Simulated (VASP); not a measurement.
# LiCNO (P1) in VASP: notebook

Runs on LiCNO. Level: PBEsol. Tasks: single point.

Everything below comes from runs of VASP 6.6.1. Logs are shortened: lines on timing, memory, paths and dates and some standing lists are left out, and cuts for length are marked.

## Step 1: Starting point

The typed cell holds 4 atoms: a = 5.126 Å, b = 5.126 Å, c = 5.126 Å, α = 37.41°, β = 37.41°, γ = 37.41°.

The cell comes from a database or a generator and needn't be the stable form of this composition.

## Step 2: Single point, PBEsol

Contents of INCAR:

```
PREC = Accurate
ENCUT = 520
EDIFF = 1E-6
ISMEAR = 0
SIGMA = 0.01
LREAL = False
LASPH = True
NELM = 100
ALGO = Normal
ISIF = 2
LWAVE = False
LCHARG = False
GGA = PS
NBANDS = 17
```

Contents of KPOINTS:

```
regular mesh
0
Gamma
  5 5 5
```

Contents of POSCAR:

```
LiCNO
1.0
    1.6439881800      0.9491570200      4.7620539300
   -1.6439881800      0.9491570200      4.7620539300
    0.0000000000     -1.8983140400      4.7620539300
Li C N O
1 1 1 1
Direct
   -0.0114536221      0.0082259100      0.0165147313
    0.5042203255      0.4980900083      0.4910244725
    0.3967723089      0.4114139078      0.4346175282
    0.6005425264      0.5837896342      0.5651838877
```

Potentials or basis: VASP PAW PBE potentials, release 64 (Li_sv, C, N, O).

Command:

```sh
$ cat potpaw_PBE.64/Li_sv/POTCAR potpaw_PBE.64/C/POTCAR potpaw_PBE.64/N/POTCAR potpaw_PBE.64/O/POTCAR > POTCAR
$ mpirun -np 1 vasp_std > vasp.out
```

OUTCAR:

```text
PREC = Accurate
   ENCUT = 520
   EDIFF = 1E-6
   ISMEAR = 0
   LREAL = False
   LASPH = True
   NELM = 100
   ISIF = 2
   GGA = PS

 ion  position               nearest neighbor table
   1  0.989  0.008  0.017-   3 2.17   4 2.21   4 2.27
   2  0.504  0.498  0.491-   3 1.20   4 1.22
   3  0.397  0.411  0.435-   2 1.20   1 2.17
   4  0.601  0.584  0.565-   2 1.22   1 2.21   1 2.27

  LATTYP: Found a trigonal (rhomboedric) cell.
 ALAT       =     5.1264757697
 COS(alpha) =     0.7943211856

  Lattice vectors:

 A1 = (   1.6439881800,   0.9491570200,   4.7620539300)
 A2 = (  -1.6439881800,   0.9491570200,   4.7620539300)
 A3 = (   0.0000000000,  -1.8983140400,   4.7620539300)

Analysis of symmetry for initial positions (statically):
=====================================================================
 Subroutine PRICEL returns:
 Original cell was already a primitive cell.

 Routine SETGRP: Setting up the symmetry group for a
 trigonal (rhombohedral) supercell.

 Subroutine GETGRP returns: Found  1 space group operations
 (whereof  1 operations were pure point group operations)
 out of a pool of 12 trial point group operations.

The static configuration has the point symmetry C_1 .

Analysis of symmetry for dynamics (positions and initial velocities):
=====================================================================
 Subroutine PRICEL returns:
 Original cell was already a primitive cell.

 Routine SETGRP: Setting up the symmetry group for a
 trigonal (rhombohedral) supercell.

 Subroutine GETGRP returns: Found  1 space group operations
 (whereof  1 operations were pure point group operations)
 out of a pool of 12 trial point group operations.

The dynamic configuration has the point symmetry C_1 .

 Subroutine INISYM returns: Found  1 space group operations
 (whereof  1 operations are pure point group operations),
 and found     1 'primitive' translations

----------------------------------------------------------------------------------------

                                     Primitive cell

  volume of cell :      44.5843

  direct lattice vectors                    reciprocal lattice vectors
     1.643988180  0.949157020  4.762053930     0.304138440  0.175594410  0.069997807
    -1.643988180  0.949157020  4.762053930    -0.304138440  0.175594410  0.069997807
     0.000000000 -1.898314040  4.762053930     0.000000000 -0.351188819  0.069997807

  length of vectors
     5.126475770  5.126475770  5.126475771     0.358096747  0.358096747  0.358096747

  position of ions in fractional coordinates (direct lattice)
     0.988546378  0.008225910  0.016514731
     0.504220326  0.498090008  0.491024473
     0.396772309  0.411413908  0.434617528
     0.600542526  0.583789634  0.565183888

  ion indices of the primitive-cell ions
   primitive index   ion index
                 1           1
                 2           2
                 3           3
                 4           4

----------------------------------------------------------------------------------------

 KPOINTS: regular mesh

Automatic generation of k-mesh.
 Grid dimensions read from file:
 generate k-points for:    5    5    5

 Generating k-lattice:

  Cartesian coordinates                     Fractional coordinates (reciprocal lattice)
     0.060827688  0.035118882  0.013999561     0.200000000  0.000000000  0.000000000
    -0.060827688  0.035118882  0.013999561     0.000000000  0.200000000  0.000000000
     0.000000000 -0.070237764  0.013999561     0.000000000  0.000000000  0.200000000

  Length of vectors
     0.071619349  0.071619349  0.071619349

  Shift w.r.t. Gamma in fractional coordinates (k-lattice)
     0.000000000  0.000000000  0.000000000

 Subroutine IBZKPT returns following result:
 ===========================================

 Found     63 irreducible k-points:

 Following reciprocal coordinates:
            Coordinates               Weight
  0.000000  0.000000  0.000000      1.000000
  0.200000  0.000000 -0.000000      2.000000
  0.000000  0.200000 -0.000000      2.000000
 -0.000000 -0.000000  0.200000      2.000000
  0.400000 -0.000000  0.000000      2.000000
 -0.000000  0.400000  0.000000      2.000000
[... 16 lines left out ...]
 -0.200000  0.200000  0.000000      2.000000
  0.200000 -0.000000 -0.200000      2.000000
 [... further k-points ...]
   k-points           NKPTS =     63   k-points in BZ     NKDIM =     63   number of bands    NBANDS=     17
   number of dos      NEDOS =    301   number of ions     NIONS =      4
   total plane-waves  NPLWV =  64000
   dimension x,y,z NGX =    40 NGY =   40 NGZ =   40
   dimension x,y,z NGXF=    80 NGYF=   80 NGZF=   80
   ions per type =               1   1   1   1
   NGX,Y,Z   is equivalent  to a cutoff of  12.97, 12.97, 12.97 a.u.
   NGXF,Y,Z  is equivalent  to a cutoff of  25.94, 25.94, 25.94 a.u.
 SYSTEM =  unknown system
   PREC   = accura    normal or accurate (medium, high low for compatibility)
   ISTART =      0    job   : 0-new  1-cont  2-samecut
   ICHARG =      2    charge: 1-file 2-atom 10-const
   ISPIN  =      1    spin polarized calculation?
   LNONCOLLINEAR =      F non collinear calculations
   LSORBIT =      F    spin-orbit coupling
   LASPH  =      T    aspherical Exc in radial PAW
   ENCUT  =  520.0 eV  38.22 Ry    6.18 a.u.   9.53  9.53  9.53*2*pi/ulx,y,z
   NELM   =    100;   NELMIN=  2; NELMDL= -5     # of ELM steps
   EDIFF  = 0.1E-05   stopping-criterion for ELM
   LREAL  =      F    real-space projection
   EDIFFG = 0.1E-04   stopping-criterion for IOM
   NSW    =      0    number of steps for IOM
   IBRION =     -1    ionic relax: 0-MD 1-quasi-New 2-CG
   NFREE  =      0    steps in history (QN), initial steepest desc. (CG)
   ISIF   =      2    stress and relaxation
   ISYM   =      2    0-nonsym 1-usesym 2-fastsym
   POTIM  = 0.5000    time-step for ionic-motion
   TEBEG  =    0.0;   TEEND  =   0.0 temperature during run
   PSTRESS=    0.0 pullay stress
   NELECT =      18.0000    total number of electrons
   NUPDOWN=      -1.0000    fix difference up-down
   EMIN   =  10.00;   EMAX   =-10.00  energy-range for DOS
   EFERMI =   0.00;   METHOD = LEGACY
   ISMEAR =     0;   SIGMA  =   0.01  broadening in eV -4-tet -1-fermi 0-gaus
   EFERMI_NEDOS =   21; number of points for ismear=-14 and -15
   IALGO  =     38    algorithm
   IMIX   =      4    mixing-type and parameters
     AMIX     =   0.40;   BMIX     =  1.00
     AMIX_MAG =   1.60;   BMIX_MAG =  1.00
  volume/ion in A,a.u.               =      11.15        75.22
  Fermi-wavevector in a.u.,A,eV,Ry     =   1.209962  2.286496 19.919023  1.464007
  Thomas-Fermi vector in A             =   2.345523
   LORBIT       =      0    0 simple, 1 ext, 2 COOP (PROOUT), +10 PAW based schemes
   GGA     = PS    functional components
   LHFCALC =     F    Hartree Fock is set to
   AEXX    =    0.0000 exact exchange contribution
   IVDW    =     0    specifies the selected vdW correction
   LEPSILON=     F    determine dielectric tensor
   LRPA    =     F    only Hartree local field effects (RPA)
 non-spin polarized calculation
 Gauss-broadening in eV      SIGMA  =   0.01
  energy-cutoff  :      520.00
  volume of cell :       44.58
 maximum number of plane-waves:      1218
 NGX is ok and might be reduce to    40
   NGX = 19   NGY = 19   NGZ = 19

 number of electron      18.0000000 magnetization

 Free energy of the ion-electron system (eV)
  ---------------------------------------------------
  ext. energy  EPLUGINS =         0.00000000
  ---------------------------------------------------
  free energy    TOTEN  =       -29.31688717 eV

  energy without entropy =      -29.31688717  energy(sigma->0) =      -29.31688717

 E-fermi :   0.1278     XC(G=0):  -9.1598

 val. band max:        0.0410052394   @ k =   0.4000   0.4000   0.4000
 cond. band min:       4.6167191033   @ k =   0.0000   0.0000   0.0000
 fundamental gap:      4.5757138639
 Fermi energy:         0.1277719734

 k-point     1 :       0.0000    0.0000    0.0000
  band No.  band energies     occupation
      1     -42.5925      2.00000
      2     -21.0924      2.00000
      3     -16.1876      2.00000
      4      -7.2780      2.00000
      5      -3.9560      2.00000
      6      -3.9097      2.00000
[... 9 lines left out ...]
     16      14.8518      0.00000
     17      15.3041      0.00000

 k-point     2 :       0.2000    0.0000   -0.0000
  band No.  band energies     occupation
      1     -42.5901      2.00000
      2     -21.0246      2.00000
      3     -16.0936      2.00000
      4      -7.1182      2.00000
      5      -4.6104      2.00000
      6      -4.0614      2.00000
[... 9 lines left out ...]
     16      14.0493      0.00000
     17      15.1935      0.00000

 k-point     3 :       0.0000    0.2000   -0.0000
  band No.  band energies     occupation
      1     -42.5901      2.00000
      2     -21.0249      2.00000
      3     -16.0926      2.00000
      4      -7.1322      2.00000
      5      -4.6310      2.00000
      6      -4.0443      2.00000
[... 9 lines left out ...]
     16      14.0068      0.00000
     17      15.1122      0.00000

 k-point     4 :      -0.0000   -0.0000    0.2000
  band No.  band energies     occupation
      1     -42.5901      2.00000
      2     -21.0251      2.00000
      3     -16.0916      2.00000
      4      -7.1476      2.00000
      5      -4.6503      2.00000
      6      -4.0266      2.00000
[... 9 lines left out ...]
     16      14.0287      0.00000
     17      14.9720      0.00000
[... 343 lines left out ...]
      1     -42.5850      2.00000
      2     -20.8775      2.00000
      3     -15.8790      2.00000
      4      -6.7789      2.00000
      5      -5.5583      2.00000
      6      -4.7115      2.00000
[... 9 lines left out ...]
     16      13.6045      0.00000
     17      15.5231      0.00000

 k-point    23 :      -0.2000    0.2000    0.0000
  band No.  band energies     occupation
      1     -42.5871      2.00000
      2     -20.9347      2.00000
      3     -15.9611      2.00000
      4      -6.9213      2.00000
      5      -5.2030      2.00000
      6      -4.4337      2.00000
[... 9 lines left out ...]
     16      14.0625      0.00000
     17      15.3461      0.00000

 k-point    24 :       0.2000   -0.0000   -0.2000
  band No.  band energies     occupation
      1     -42.5870      2.00000
      2     -20.9350      2.00000
      3     -15.9597      2.00000
      4      -6.9438      2.00000
      5      -5.2147      2.00000
      6      -4.4276      2.00000
[... 9 lines left out ...]
     16      14.0708      0.00000
     17      15.1887      0.00000

 [... further k-points ...]
[... 5 lines left out ...]
  --------------------------------------------------------------------------------------
  -------------------------------------------------------------------------------------
  Total       -0.3529652     -0.5280244     -0.1217448      0.0530817      0.0999956      0.0326760
  in kB      -12.6841151    -18.9750217     -4.3750061      1.9075384      3.5934302      1.1742402
  external PRESSURE =     -12.0113810 kB  Pullay stress =       0.0000000 kB

 VOLUME and BASIS-vectors are now :
 -----------------------------------------------------------------------------
  energy-cutoff  :      520.00
  volume of cell :       44.58
      direct lattice vectors                 reciprocal lattice vectors
     1.643988180  0.949157020  4.762053930     0.304138440  0.175594410  0.069997807
    -1.643988180  0.949157020  4.762053930    -0.304138440  0.175594410  0.069997807
     0.000000000 -1.898314040  4.762053930     0.000000000 -0.351188819  0.069997807

 POSITION                                       TOTAL-FORCE (eV/Angst)
 -----------------------------------------------------------------------------------
      1.61164      0.91474      4.82533         0.008129     -0.008213      0.131451
      0.01008      0.01923      7.11134        -0.108357     -0.281653     -0.640539
     -0.02407     -0.05794      5.91830         0.057445      0.171980      0.165165
      0.02754      0.05122      8.33129         0.042783      0.117885      0.343924
 -----------------------------------------------------------------------------------
    total drift:                                0.000019     -0.000036      0.000259

  FREE ENERGIE OF THE ION-ELECTRON SYSTEM (eV)
  ---------------------------------------------------
  free  energy   TOTEN  =       -29.3168871674 eV

  energy  without entropy=      -29.3168871674  energy(sigma->0) =      -29.31688717
```

Run time: 48 s. Hardware: 1 thread of Intel Xeon Platinum 8488C (Sapphire Rapids), shared host; peak memory 0.25 GiB.

What came out:

| Item | Value |
| --- | --- |
| Free energy | -29.3169 eV |
| Largest force | 0.708 eV/Å |
| Band gap on the k mesh | 4.58 eV, indirect (least direct gap 4.74 eV) |

Forces in eV/Å, atoms in the order of the input:
```
Li   0.008 -0.008  0.131
C   -0.108 -0.282 -0.641
N    0.057  0.172  0.165
O    0.043  0.118  0.344
```

Levels at points of the mesh, in eV from the valence-band top:
```csv
k point,band 6,band 7,band 8,band 9,band 10,band 11,band 12,band 13
"(0.00, 0.00, 0.00)",-3.95,-3.33,-0.19,-0.16,4.58,7.66,7.89,9.36
```

Caveat: the k mesh is coarse (spacing up to 0.45 Å⁻¹), so the values aren't converged; the cutoff is under 1.25 times the usual one of these potentials, so pressure, stress and relaxed cells hold a basis-set (Pulay) error; the standard files for N, O and F lose accuracy on very short bonds; the PAW data sets were made with another functional, which shifts forces and pressure a little; an odd mesh through Γ misses points on the zone boundary, where band edges often lie.

## Step 3: Single point, PBEsol

Contents of INCAR:

```
SYSTEM = LiCNO
PREC = Accurate
ENCUT = 520
EDIFF = 1E-7
ISMEAR = 0
SIGMA = 0.01
LREAL = .FALSE.
LASPH = .TRUE.
NELM = 100
ALGO = Normal
ISIF = 2
LWAVE = .FALSE.
LCHARG = .FALSE.
GGA = PS
NBANDS = 17
```

Contents of KPOINTS:

```
Automatic mesh
0
G
  5 5 5
  0 0 0
```

Contents of POSCAR:

```
LiCNO
1.0
    1.6439881800      0.9491570200      4.7620539300
   -1.6439881800      0.9491570200      4.7620539300
    0.0000000000     -1.8983140400      4.7620539300
Li C N O
1 1 1 1
Direct
    0.0052590000      0.0052590000      0.0052590000
    0.4974620000      0.4974620000      0.4974620000
    0.4139600000      0.4139600000      0.4139600000
    0.5833190000      0.5833190000      0.5833190000
```

Potentials or basis: VASP PAW PBE potentials, release 64 (Li_sv, C, N, O).

Command:

```sh
$ cat potpaw_PBE.64/Li_sv/POTCAR potpaw_PBE.64/C/POTCAR potpaw_PBE.64/N/POTCAR potpaw_PBE.64/O/POTCAR > POTCAR
$ mpirun -np 1 vasp_std > vasp.out
```

Wall time 22 s (1 thread of Intel Xeon Platinum 8488C (Sapphire Rapids), shared host); peak memory 0.22 GiB.

The run converged. Its results:

- Free energy: -29.3243 eV
- Largest force: 0.142 eV/Å
- Band gap on the k mesh: 4.64 eV, indirect (least direct gap 4.79 eV)

Forces on the atoms (eV/Å):
```
Li   0.000  0.000  0.064
C    0.000  0.000  0.142
N    0.000  0.000 -0.089
O    0.000  0.000 -0.117
```

Levels at points of the mesh, in eV from the valence-band top:
```
           k point  band 7  band 8  band 9  band 10  band 11  band 12
(0.00, 0.00, 0.00)   -3.27   -0.14   -0.14     4.64     7.88     7.88
```

Caveat: the k mesh is coarse (spacing up to 0.45 Å⁻¹), so the values aren't converged; the cutoff is under 1.25 times the usual one of these potentials, so pressure, stress and relaxed cells hold a basis-set (Pulay) error; the standard files for N, O and F lose accuracy on very short bonds; the PAW data sets were made with another functional, which shifts forces and pressure a little; an odd mesh through Γ misses points on the zone boundary, where band edges often lie.

## Step 4: Single point, PBEsol

Contents of INCAR:

```
PREC = Accurate ; ENCUT = 520
EDIFF = 1E-6 ; ISMEAR = 0
SIGMA = 0.01 ; LREAL = F
LASPH = T ; NELM = 100
ALGO = Fast ; ISIF = 2
LWAVE = F ; LCHARG = F
GGA = PS ; NBANDS = 17
```

Contents of KPOINTS:

```
regular mesh
0
Gamma
  5 5 5
```

Contents of POSCAR:

```
LiCNO
1.0
    1.6439881800      0.9491570200      4.7620539300
   -1.6439881800      0.9491570200      4.7620539300
    0.0000000000     -1.8983140400      4.7620539300
Li C N O
1 1 1 1
Direct
   -0.0328425406      0.0126699449      0.0324412014
    0.5088522086      0.4974718621      0.4861446587
    0.3763905102      0.4091135380      0.4603381999
    0.6241873015      0.5843399461      0.5394206138
```

Command:

```sh
$ cat potpaw_PBE.64/Li_sv/POTCAR potpaw_PBE.64/C/POTCAR potpaw_PBE.64/N/POTCAR potpaw_PBE.64/O/POTCAR > POTCAR
$ mpirun -np 1 vasp_std > vasp.out
```

It took 85 s on 1 thread of Intel Xeon Platinum 8488C (Sapphire Rapids), shared host; peak memory 0.25 GiB.

The run converged. Its results:

| Property | Result |
| --- | --- |
| Free energy | -29.3028 eV |
| Largest force | 0.703 eV/Å |
| Band gap on the k mesh | 4.61 eV, indirect (least direct gap 4.79 eV) |

Forces in eV/Å, atoms in the order of the input:
```
Li   0.011  0.005  0.153
C   -0.143 -0.354  0.188
N    0.057  0.174 -0.679
O    0.075  0.176  0.338
```

Levels at points of the mesh, in eV from the valence-band top:
```
           k point  band 5  band 6  band 7  band 8  band 9  band 10  band 11  band 12  band 13  band 14
(0.00, 0.00, 0.00)   -4.03   -3.93   -3.35   -0.23   -0.18     4.61     7.40     7.97     9.71    12.87
```

Caveat: the k mesh is coarse (spacing up to 0.45 Å⁻¹), so the values aren't converged; the cutoff is under 1.25 times the usual one of these potentials, so pressure, stress and relaxed cells hold a basis-set (Pulay) error; the standard files for N, O and F lose accuracy on very short bonds; the PAW data sets were made with another functional, which shifts forces and pressure a little; an odd mesh through Γ misses points on the zone boundary, where band edges often lie. Expect the measured gap to be larger: semilocal functionals such as PBEsol lack the derivative discontinuity.

## Step 5: Single point, PBEsol

Contents of INCAR:

```
PREC = Accurate
ENCUT = 520
EDIFF = 1E-6
ISMEAR = 0
SIGMA = 0.01
LREAL = F
LASPH = T
NELM = 100
ALGO = Fast
ISIF = 2
LWAVE = F
LCHARG = F
GGA = PS
NBANDS = 17
```

KPOINTS is that of step 4.

Contents of POSCAR:

```
LiCNO
1.0
    1.6439881800      0.9491570200      4.7620539300
   -1.6439881800      0.9491570200      4.7620539300
    0.0000000000     -1.8983140400      4.7620539300
Li C N O
1 1 1 1
Direct
   -0.0223003133      0.0103700275      0.0243406531
    0.5072493433      0.4979454417      0.4877970759
    0.3862571667      0.4101986495      0.4479318783
    0.6121794993      0.5840320527      0.5525555071
```

Command:

```sh
$ cat potpaw_PBE.64/Li_sv/POTCAR potpaw_PBE.64/C/POTCAR potpaw_PBE.64/N/POTCAR potpaw_PBE.64/O/POTCAR > POTCAR
$ mpirun -np 1 vasp_std > vasp.out
```

It took 85 s on 1 thread of Intel Xeon Platinum 8488C (Sapphire Rapids), shared host; peak memory 0.26 GiB.

Results (log left out):

```
Free energy            : -29.3097 eV
Largest force          : 0.482 eV/Å
Band gap on the k mesh : 4.58 eV, indirect (least direct gap 4.75 eV)
```

Forces on the atoms (eV/Å):
```
Li   0.011 -0.006  0.145
C   -0.145 -0.369 -0.274
N    0.068  0.205 -0.296
O    0.066  0.171  0.424
```

Levels at points of the mesh, in eV from the valence-band top:
```tsv
k point	band 6	band 7	band 8	band 9	band 10	band 11	band 12	band 13
(0.00, 0.00, 0.00)	-3.95	-3.34	-0.21	-0.17	4.58	7.54	7.95	9.52
```

Caveat: the k mesh is coarse (spacing up to 0.45 Å⁻¹), so the values aren't converged; the cutoff is under 1.25 times the usual one of these potentials, so pressure, stress and relaxed cells hold a basis-set (Pulay) error; the standard files for N, O and F lose accuracy on very short bonds; the PAW data sets were made with another functional, which shifts forces and pressure a little; an odd mesh through Γ misses points on the zone boundary, where band edges often lie.
